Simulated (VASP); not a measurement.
# Gap, carriers and strain in NiO2, part 5 of 8

Wanted: where the band edges of NiO2 lie, how heavy the carriers are and how strain moves the gap. The start is a computed cell from the Materials Project.

VASP 6.6.1, plane waves and PAW; the level of theory is named at each step.

Still holding for the runs below: This run has no spin polarisation, although Ni can carry a moment.

So far, least gap on mesh and path (eV): step 3 (bands on a dense mesh, LDA) 1.14; step 5 (bands with spin-orbit coupling, LDA, spin-orbit coupling) 1.14.

### Step 9. Strained cell, atoms relaxed, strain hydrostatic -0.5 %

Level of this step: LDA, no spin polarisation; plane waves and PAW (Ni, O) (VASP).

Strain can move atoms inside the cell where symmetry leaves them free, so a relaxation comes before the gap is read.

INCAR reads:

```
SYSTEM = NiO2
PREC = Accurate
ENCUT = 520
EDIFF = 1E-06
NELM = 100
ISMEAR = 0
SIGMA = 0.02
LREAL = .FALSE.
ALGO = Normal
GGA = CA
NBANDS = 17
LASPH = .TRUE.
LORBIT = 11
LWAVE = .FALSE.
LCHARG = .FALSE.
KPAR = 4
IBRION = 2
NSW = 30
ISIF = 2
EDIFFG = -0.003
```

POSCAR reads:

```
NiO2
1.0
    1.3951182117      0.8054718746      6.9394235250
   -1.3951182117      0.8054718746      6.9394235250
    0.0000000000     -1.6109437493      6.9394235250
Ni O
1 2
Direct
    0.0000000000      0.0000000000      0.0000000000
    0.6235508795      0.6235508795      0.6235508795
    0.3764491205      0.3764491205      0.3764491205
```

KPOINTS reads:

```
Automatic mesh
0
Gamma
12 12 12
0 0 0
```

The projector-augmented-wave data sets are Ni and O (LDA family, release 64).

Launch:

```
> mpirun -np 4 vasp_std
```

Log:

```text
[... set-up lines as in an earlier step ...]
 entering main loop
       N       E                     dE             d eps       ncg     rms          rms(c)
DAV:   1     0.171160368112E+03    0.17116E+03   -0.11116E+04  6426   0.137E+03
DAV:   2    -0.103868813091E+02   -0.18155E+03   -0.16910E+03  7454   0.314E+02
DAV:   3    -0.276189385828E+02   -0.17232E+02   -0.17056E+02  7465   0.114E+02
DAV:   4    -0.278942212432E+02   -0.27528E+00   -0.27502E+00  8195   0.156E+01
DAV:   5    -0.278996216605E+02   -0.54004E-02   -0.53991E-02  8049   0.199E+00    0.287E+01
DAV:   6    -0.333542205747E+02   -0.54546E+01   -0.62442E+01  8242   0.184E+02    0.470E+01
DAV:   7    -0.205015742081E+02    0.12853E+02   -0.19782E+01  7706   0.110E+02    0.845E+00
DAV:   8    -0.201326214778E+02    0.36895E+00   -0.39200E+00  9875   0.432E+01    0.451E+00
DAV:   9    -0.201540510383E+02   -0.21430E-01   -0.83906E-01  9679   0.249E+01    0.240E+00
DAV:  10    -0.200885346785E+02    0.65516E-01   -0.11630E-01  7775   0.930E+00    0.740E-01
DAV:  11    -0.200798477566E+02    0.86869E-02   -0.24951E-02  9114   0.361E+00    0.110E-01
DAV:  12    -0.200799545152E+02   -0.10676E-03   -0.29306E-03  9663   0.585E-01    0.555E-02
DAV:  13    -0.200799865381E+02   -0.32023E-04   -0.27135E-04  7633   0.512E-01    0.588E-02
DAV:  14    -0.200799477898E+02    0.38748E-04   -0.10986E-04  8301   0.328E-01    0.618E-03
DAV:  15    -0.200799483216E+02   -0.53186E-06   -0.88936E-06  7132   0.406E-02
   1 F= -.20079948E+02 E0= -.20079948E+02  d E =-.200799E+02
 curvature:   0.00 expect dE= 0.000E+00 dE for cont linesearch  0.000E+00
 trial: gam= 0.00000 g(F)=  0.483E-02 g(S)=  0.000E+00 ort = 0.000E+00 (trialstep = 0.100E+01)
 search vector abs. value=  0.483E-02
 bond charge predicted
       N       E                     dE             d eps       ncg     rms          rms(c)
DAV:   1    -0.200806171379E+02   -0.66935E-03   -0.12443E+00  6428   0.927E+00    0.381E-01
DAV:   2    -0.200830826147E+02   -0.24655E-02   -0.27890E-02  8848   0.214E+00    0.324E-01
DAV:   3    -0.200826804139E+02    0.40220E-03   -0.29955E-03  8465   0.174E+00    0.203E-01
DAV:   4    -0.200824853125E+02    0.19510E-03   -0.53913E-04  8077   0.730E-01    0.814E-02
DAV:   5    -0.200824762405E+02    0.90720E-05   -0.14485E-04 10021   0.192E-01    0.130E-02
DAV:   6    -0.200824753773E+02    0.86325E-06   -0.13964E-05  7571   0.468E-02    0.471E-03
DAV:   7    -0.200824752411E+02    0.13612E-06   -0.77372E-07  6027   0.134E-02
   2 F= -.20082475E+02 E0= -.20082475E+02  d E =-.252692E-02
 trial-energy change:   -0.002527  1 .order   -0.002522   -0.004825   -0.000218
 step:   1.0474(harm=  1.0474)  dis= 0.01130  next Energy=   -20.082475 (dE=-0.253E-02)
 bond charge predicted
       N       E                     dE             d eps       ncg     rms          rms(c)
DAV:   1    -0.200824764204E+02   -0.10431E-05   -0.28165E-03  6476   0.441E-01    0.177E-02
DAV:   2    -0.200824818532E+02   -0.54329E-05   -0.63699E-05  8569   0.925E-02    0.136E-02
DAV:   3    -0.200824814124E+02    0.44081E-06   -0.61007E-06  7645   0.786E-02
   3 F= -.20082481E+02 E0= -.20082481E+02  d E =-.253309E-02
 curvature:  -0.52 expect dE=-0.248E-06 dE for cont linesearch -0.248E-06
 trial: gam=-0.00981 g(F)=  0.474E-06 g(S)=  0.000E+00 ort = 0.478E-04 (trialstep = 0.101E+01)
 search vector abs. value=  0.147E-09
 reached required accuracy - stopping structural energy minimisation
```

Run time: 2.7 min. Hardware: 4 MPI ranks of AMD EPYC 9R45, shared host; peak memory 1.5 GiB.

OUTCAR, selected parts (step 9):

```text
   ENCUT  =  520.0 eV  38.22 Ry    6.18 a.u.  13.25 13.25 13.25*2*pi/ulx,y,z

   NELECT =      22.0000    total number of electrons

 E-fermi :  -1.0655

 k-point     1 :       0.0000    0.0000    0.0000
  band No.  band energies     occupation
    ...
      7      -3.2726      2.00000
      8      -2.5121      2.00000
      9      -2.2249      2.00000
     10      -2.2249      2.00000
     11      -1.2107      2.00000
     12       1.2434      0.00000
     13       1.2434      0.00000
     14       5.8311      0.00000
     15       9.1101      0.00000
     16       9.6627      0.00000
    ...

  Total       -0.8097963     -0.8097963     -0.0112936      0.0000000      0.0000000      0.0000000
  in kB      -27.7300311    -27.7300310     -0.3867283      0.0000000      0.0000000      0.0000000
  external PRESSURE =     -18.6155968 kB  Pullay stress =       0.0000000 kB

 POSITION                                       TOTAL-FORCE (eV/Angst)
 -----------------------------------------------------------------------------------
      0.00000     -0.00000      0.00000         0.000000      0.000000     -0.000000
      0.00000     -0.00000     12.96995        -0.000000      0.000000     -0.002216
      0.00000     -0.00000      7.84832        -0.000000     -0.000000      0.002216
 -----------------------------------------------------------------------------------
    total drift:                                0.000000     -0.000000      0.000000

  FREE ENERGIE OF THE ION-ELECTRON SYSTEM (eV)
  ---------------------------------------------------
  free  energy   TOTEN  =       -20.0824814124 eV

  energy  without entropy=      -20.0824814124  energy(sigma->0) =      -20.08248141

[... 4 parts as in an earlier step ...]

[... 13 further parts left out ...]
```

CONTCAR:

```
NiO2
   1.00000000000000
     1.3951182117000001    0.8054718746000000    6.9394235249999996
    -1.3951182117000001    0.8054718746000000    6.9394235249999996
     0.0000000000000000   -1.6109437493000001    6.9394235249999996
  Ni              O
     1     2
Direct
     0.0000000000000000    0.0000000000000000    0.0000000000000000
     0.6230080724945563    0.6230080724945563    0.6230080724945563
     0.3769919275054437    0.3769919275054437    0.3769919275054437
```

The steps of the relaxation:

```csv
step,energy less that of the first step (eV),largest force (eV/Å)
1,0.0000,0.2236
2,-0.0025,0.0101
3,-0.0025,0.0022
```

The atoms that moved most (Å):

```csv
atom,dx,dy,dz,length
O2,0.000,0.000,-0.011,0.011
O3,0.000,0.000,0.011,0.011
```

The relaxed structure:

```xyz
3
Lattice="1.3951 0.8055 6.9394 -1.3951 0.8055 6.9394 0.0000 -1.6109 6.9394" Properties=species:S:1:pos:R:3 pbc="T T T"
Ni    0.0000    0.0000    0.0000
O     0.0000    0.0000   12.9700
O     0.0000    0.0000    7.8483
```

Numbers from this step:

```yaml
electronic_steps: 25
bands: 17
free_energy_toten: -20.08 eV
fermi_energy: -1.065 eV
pressure: -1.862 GPa
valence_top_at_k: 0.5, 0.5, 0.4167
conduction_bottom_at_k: 0.4167, 0.4167, 0.1667
least_direct_gap_at_k: 0.4167, 0.4167, 0.1667
gap_on_the_k_mesh: 1.182 eV
least_direct_gap_on_the_k_mesh: 1.462 eV
```

The relaxation ends 0.8 meV an atom lower, with a largest force of 0.0022 eV/Å.

### Step 10. Bands of the strained cell, strain hydrostatic -0.5 %

The gap is read at the strained, relaxed geometry.

INCAR: that of step 9 with these lines changed.

```diff
@@ -10,3 +10,3 @@
 GGA = CA
-NBANDS = 17
+NBANDS = 24
 LASPH = .TRUE.
@@ -16,5 +16,2 @@
 KPAR = 4
-IBRION = 2
-NSW = 30
 ISIF = 2
-EDIFFG = -0.003
```

POSCAR reads:

```
NiO2
1.0
    1.3951182117      0.8054718746      6.9394235250
   -1.3951182117      0.8054718746      6.9394235250
    0.0000000000     -1.6109437493      6.9394235250
Ni O
1 2
Direct
    0.0000000000      0.0000000000      0.0000000000
    0.6230080725      0.6230080725      0.6230080725
    0.3769919275      0.3769919275      0.3769919275
```

KPOINTS is that of step 9.

KPOINTS_OPT reads:

```
Line mode
16
Line-mode
Reciprocal
  0.00000000   0.00000000   0.00000000 GAMMA
  0.50000000   0.00000000   0.00000000 L

  0.50000000   0.00000000   0.00000000 L
  0.50000000   0.17564845  -0.17564845 B1

  0.82435155   0.50000000   0.17564845 B
  0.50000000   0.50000000   0.50000000 Z

  0.50000000   0.50000000   0.50000000 Z
  0.00000000   0.00000000   0.00000000 GAMMA

  0.00000000   0.00000000   0.00000000 GAMMA
  0.33782423   0.00000000  -0.33782423 X

  0.66217577   0.33782423   0.00000000 Q
  0.50000000   0.50000000   0.00000000 F

  0.50000000   0.50000000   0.00000000 F
  0.66217577   0.66217577   0.17564845 P1

  0.66217577   0.66217577   0.17564845 P1
  0.50000000   0.50000000   0.50000000 Z

  0.50000000   0.00000000   0.00000000 L
  0.82435155   0.33782423   0.33782423 P
```

Launch:

```
> mpirun -np 4 vasp_std
```

Log:

```text
[... set-up lines as in an earlier step ...]
 entering main loop
       N       E                     dE             d eps       ncg     rms          rms(c)
DAV:   1     0.161916155084E+03    0.16192E+03   -0.10383E+04  9144   0.978E+02
DAV:   2    -0.127140243508E+02   -0.17463E+03   -0.15797E+03 10112   0.259E+02
DAV:   3    -0.276888350412E+02   -0.14975E+02   -0.14810E+02 11416   0.818E+01
DAV:   4    -0.278968156360E+02   -0.20798E+00   -0.20792E+00  9680   0.101E+01
DAV:   5    -0.279012284639E+02   -0.44128E-02   -0.44128E-02 11512   0.141E+00    0.285E+01
DAV:   6    -0.338268483687E+02   -0.59256E+01   -0.34212E+01 11480   0.131E+02    0.482E+01
DAV:   7    -0.205914088547E+02    0.13235E+02   -0.14818E+01 11280   0.773E+01    0.865E+00
DAV:   8    -0.201375804328E+02    0.45383E+00   -0.29092E+00 12488   0.320E+01    0.450E+00
DAV:   9    -0.201690580342E+02   -0.31478E-01   -0.72795E-01 12472   0.187E+01    0.266E+00
DAV:  10    -0.200880317203E+02    0.81026E-01   -0.13220E-01 11128   0.789E+00    0.631E-01
DAV:  11    -0.200822306740E+02    0.58010E-02   -0.20570E-02 13056   0.224E+00    0.120E-01
DAV:  12    -0.200825277311E+02   -0.29706E-03   -0.30538E-03 10888   0.380E-01    0.976E-02
DAV:  13    -0.200825384999E+02   -0.10769E-04   -0.43862E-04 10256   0.540E-01    0.720E-02
DAV:  14    -0.200824799004E+02    0.58600E-04   -0.11247E-04 11144   0.268E-01    0.685E-03
DAV:  15    -0.200824804753E+02   -0.57492E-06   -0.12511E-05 10448   0.267E-02    0.197E-03
DAV:  16    -0.200824809224E+02   -0.44713E-06   -0.45505E-07  9320   0.120E-02
   1 F= -.20082481E+02 E0= -.20082481E+02  d E =-.742243E-47
 Start KPOINTS_OPT (optional k-point list driver)
k-point batch [1-144\144]
       N       E                     dE             ncg
DAV:   1     0.624993944626E+04   -0.92375E+05     6936
DAV:   2    -0.183857281440E+05   -0.24636E+05     7680
DAV:   3    -0.205507634995E+05   -0.21650E+04     8672
DAV:   4    -0.205853316795E+05   -0.34568E+02     7536
DAV:   5    -0.205861939235E+05   -0.86224E+00     8888
DAV:   6    -0.205862428392E+05   -0.48916E-01     9784
DAV:   7    -0.205862430088E+05   -0.16961E-03     9032
DAV:   8    -0.205862430097E+05   -0.92122E-06     5440
```

Wall time 3.1 min (4 MPI ranks); peak memory 2 GiB; 12 min of CPU time.

OUTCAR, selected parts (step 10):

```text
   NELECT =      22.0000    total number of electrons

 E-fermi :  -0.9530

 k-point     1 :       0.0000    0.0000    0.0000
  band No.  band energies     occupation
    ...
      7      -3.2731      2.00000
      8      -2.5131      2.00000
      9      -2.2259      2.00000
     10      -2.2259      2.00000
     11      -1.2112      2.00000
     12       1.2428      0.00000
     13       1.2428      0.00000
     14       5.8287      0.00000
     15       9.1097      0.00000
     16       9.6604      0.00000
    ...

  Total       -0.8254384     -0.8254384     -0.0240463      0.0000000      0.0000000      0.0000000
  in kB      -28.2656651    -28.2656651     -0.8234232      0.0000000      0.0000000      0.0000000
  external PRESSURE =     -19.1182512 kB  Pullay stress =       0.0000000 kB

 POSITION                                       TOTAL-FORCE (eV/Angst)
 -----------------------------------------------------------------------------------
      0.00000      0.00000      0.00000         0.000000      0.000000     -0.000000
      0.00000     -0.00000     12.96995         0.000000      0.000000     -0.000523
      0.00000     -0.00000      7.84832         0.000000     -0.000000      0.000523
 -----------------------------------------------------------------------------------
    total drift:                               -0.000000      0.000000      0.000000

  FREE ENERGIE OF THE ION-ELECTRON SYSTEM (eV)
  ---------------------------------------------------
  free  energy   TOTEN  =       -20.0824809224 eV

  energy  without entropy=      -20.0824809224  energy(sigma->0) =      -20.08248092

[... 8 parts as in an earlier step ...]

[... 9 further parts left out ...]
```

Numbers from this step:

```yaml
electronic_steps: 16
bands: 24
fermi_energy: -0.953 eV
pressure: -1.912 GPa
least_gap_on_mesh_and_path: 1.171 eV
least_direct_gap_on_mesh_and_path: 1.449 eV
valence_top_at_k: 0.5649, 0.5, 0.4351
conduction_bottom_at_k: 0.5865, 0.5865, 0.3270
least_direct_gap_at_k: 0.5757, 0.5757, 0.3486
```

The electronic bands at the labelled points (eV, zero at the valence-band top; v1 is the highest filled band, c1 the lowest empty one):

```csv
point,v4,v3,v2,v1,c1,c2,c3
Γ,-1.37,-1.08,-1.08,-0.07,2.39,2.39,6.97
0.47 of the way,-1.42,-0.77,-0.62,-0.24,1.23,2.15,8.52
L,-1.76,-1.73,-1.63,-0.98,1.66,2.28,12.13
0.47 of the way,-2.28,-1.69,-1.16,-0.63,1.63,1.85,12.97
B1,-2.78,-1.80,-0.74,-0.66,1.56,1.57,13.86
jump to B,-2.78,-1.80,-0.74,-0.66,1.56,1.57,13.86
0.47 of the way,-1.43,-1.18,-0.52,-0.29,1.36,1.75,9.55
Z,-1.42,-1.08,-1.08,-0.05,2.39,2.39,7.69
0.53 of the way,-1.39,-1.08,-1.08,-0.06,2.39,2.39,7.20
Γ,-1.37,-1.08,-1.08,-0.07,2.39,2.39,6.97
0.47 of the way,-1.41,-1.03,-0.40,-0.32,1.35,1.81,9.06
X,-2.79,-1.81,-0.72,-0.68,1.56,1.56,13.97
jump to Q,-2.79,-1.81,-0.72,-0.68,1.56,1.56,13.97
0.53 of the way,-2.24,-1.67,-1.20,-0.66,1.63,1.90,12.78
F,-1.76,-1.73,-1.63,-0.98,1.65,2.28,12.27
0.47 of the way,-1.75,-1.73,-1.62,-0.98,1.65,2.28,12.21
P1,-1.75,-1.75,-1.60,-0.98,1.65,2.28,12.05
0.47 of the way,-1.44,-0.83,-0.67,-0.32,1.17,2.14,9.07
Z,-1.42,-1.08,-1.08,-0.05,2.39,2.39,7.69
jump to L,-1.76,-1.73,-1.63,-0.98,1.66,2.28,12.13
0.47 of the way,-1.75,-1.74,-1.62,-0.98,1.66,2.28,12.07
P,-1.75,-1.75,-1.60,-0.98,1.65,2.28,12.05
```

Of the projections kept (Ni, O), the largest for each band there; the rest of the weight can lie on other orbitals:

```
point       v4       v3       v2       v1       c1       c2       c3
    Γ   O 1.00   O 0.93   O 0.93  Ni 0.75  Ni 0.51  Ni 0.51   O 0.65
    L  Ni 1.00   O 0.93  Ni 0.97  Ni 0.84  Ni 0.52  Ni 0.50  Ni 0.64
   B1   O 0.80  Ni 0.99  Ni 0.74  Ni 0.74  Ni 0.55  Ni 0.54   O 0.70
    B   O 0.80  Ni 0.99  Ni 0.74  Ni 0.74  Ni 0.55  Ni 0.54   O 0.70
    Z   O 1.00   O 0.93   O 0.93  Ni 0.74  Ni 0.51  Ni 0.51   O 0.94
    Γ   O 1.00   O 0.93   O 0.93  Ni 0.75  Ni 0.51  Ni 0.51   O 0.65
```

On this path the gap is indirect, 1.17 eV, with the valence top between B and Z and the conduction bottom between P1 and Z. The least direct gap is 1.45 eV.

### Step 11. Strained cell, atoms relaxed, strain hydrostatic 0.5 %

INCAR: that of step 10 with these lines changed.

```diff
@@ -10,3 +10,3 @@
 GGA = CA
-NBANDS = 24
+NBANDS = 17
 LASPH = .TRUE.
@@ -16,2 +16,5 @@
 KPAR = 4
+IBRION = 2
+NSW = 30
 ISIF = 2
+EDIFFG = -0.003
```

POSCAR reads:

```
NiO2
1.0
    1.4091395003      0.8135670694      7.0091664750
   -1.4091395003      0.8135670694      7.0091664750
    0.0000000000     -1.6271341387      7.0091664750
Ni O
1 2
Direct
    0.0000000000      0.0000000000      0.0000000000
    0.6235508795      0.6235508795      0.6235508795
    0.3764491205      0.3764491205      0.3764491205
```

KPOINTS is that of step 10.

Launch:

```
> mpirun -np 4 vasp_std
```

Log:

```text
[... set-up lines as in an earlier step ...]
 entering main loop
       N       E                     dE             d eps       ncg     rms          rms(c)
DAV:   1     0.171655747376E+03    0.17166E+03   -0.11068E+04  6434   0.136E+03
DAV:   2    -0.106676334669E+02   -0.18232E+03   -0.17007E+03  7508   0.312E+02
DAV:   3    -0.276486065255E+02   -0.16981E+02   -0.16826E+02  7502   0.113E+02
DAV:   4    -0.279217545357E+02   -0.27315E+00   -0.27289E+00  8117   0.155E+01
[...]
DAV:  14    -0.200561075467E+02    0.48820E-04   -0.14955E-04  8683   0.285E-01    0.169E-02
DAV:  15    -0.200561051474E+02    0.23993E-05   -0.18942E-05  8512   0.101E-01    0.714E-03
DAV:  16    -0.200561057110E+02   -0.56353E-06   -0.73657E-06  7103   0.562E-02
   1 F= -.20056106E+02 E0= -.20056106E+02  d E =-.200561E+02
[...]
2 F= -.20058454E+02 E0= -.20058454E+02  d E =-.234836E-02
[...]
3 F= -.20058474E+02 E0= -.20058474E+02  d E =-.236820E-02
[...]
4 F= -.20058473E+02 E0= -.20058473E+02  d E =-.236761E-02
[...]
reached required accuracy - stopping structural energy minimisation
```

It took 3.2 min on 4 MPI ranks; peak memory 1.5 GiB.

Parts of OUTCAR (step 11):

```text
  Total       -1.6390740     -1.6390740     -0.0712562      0.0000000     -0.0000000      0.0000000
  in kB      -54.4683450    -54.4683450     -2.3679282      0.0000000     -0.0000000      0.0000000
  external PRESSURE =     -37.1015394 kB  Pullay stress =       0.0000000 kB

 POSITION                                       TOTAL-FORCE (eV/Angst)
 -----------------------------------------------------------------------------------
     -0.00000     -0.00000      0.00000         0.000000      0.000000     -0.000000
      0.00000      0.00000     13.12311        -0.000000     -0.000000     -0.002646
      0.00000      0.00000      7.90439        -0.000000      0.000000      0.002646
 -----------------------------------------------------------------------------------
    total drift:                               -0.000000      0.000000     -0.000000

  FREE ENERGIE OF THE ION-ELECTRON SYSTEM (eV)
  ---------------------------------------------------
  free  energy   TOTEN  =       -20.0584733252 eV

  energy  without entropy=      -20.0584733252  energy(sigma->0) =      -20.05847333

[... 2 parts as in an earlier step ...]

[... 2 further parts left out ...]
[key lines of the parts left out:]
E-fermi :  -1.1868
```

Step by step:

```
step  energy less that of the first step (eV)  largest force (eV/Å)
   1                                   0.0000                0.2109
   2                                  -0.0023                0.0190
   3                                  -0.0024                0.0031
   4                                  -0.0024                0.0026
```

The atoms that moved most (Å):

```
atom     dx     dy      dz  length
  O3  0.000  0.000  -0.011   0.011
  O2  0.000  0.000   0.011   0.011
```

The relaxed structure:

```xyz
3
Lattice="1.4091 0.8136 7.0092 -1.4091 0.8136 7.0092 0.0000 -1.6271 7.0092" Properties=species:S:1:pos:R:3 pbc="T T T"
Ni    0.0000    0.0000    0.0000
O     0.0000    0.0000   13.1231
O     0.0000    0.0000    7.9044
```

The relaxation ends 0.8 meV an atom lower, with a largest force of 0.0026 eV/Å.

[end of part 5 of 8]

[Lines on the potential files, build, host, timing and source positions are cut from VASP's logs without a mark.]

[Logs are printed without paths, hosts, clocks, repeated set-up lines and the standing remarks that a program may print on its own settings, such as how far it seeks lower states.]

[Hosts, paths, dates, database ids (printed as entryN), source tags and the programs' standing remarks are cut or masked in the printed files.]

[In band tables of VASP the shares of atoms and orbitals are scaled to a sum of 1 inside the atoms' spheres.]
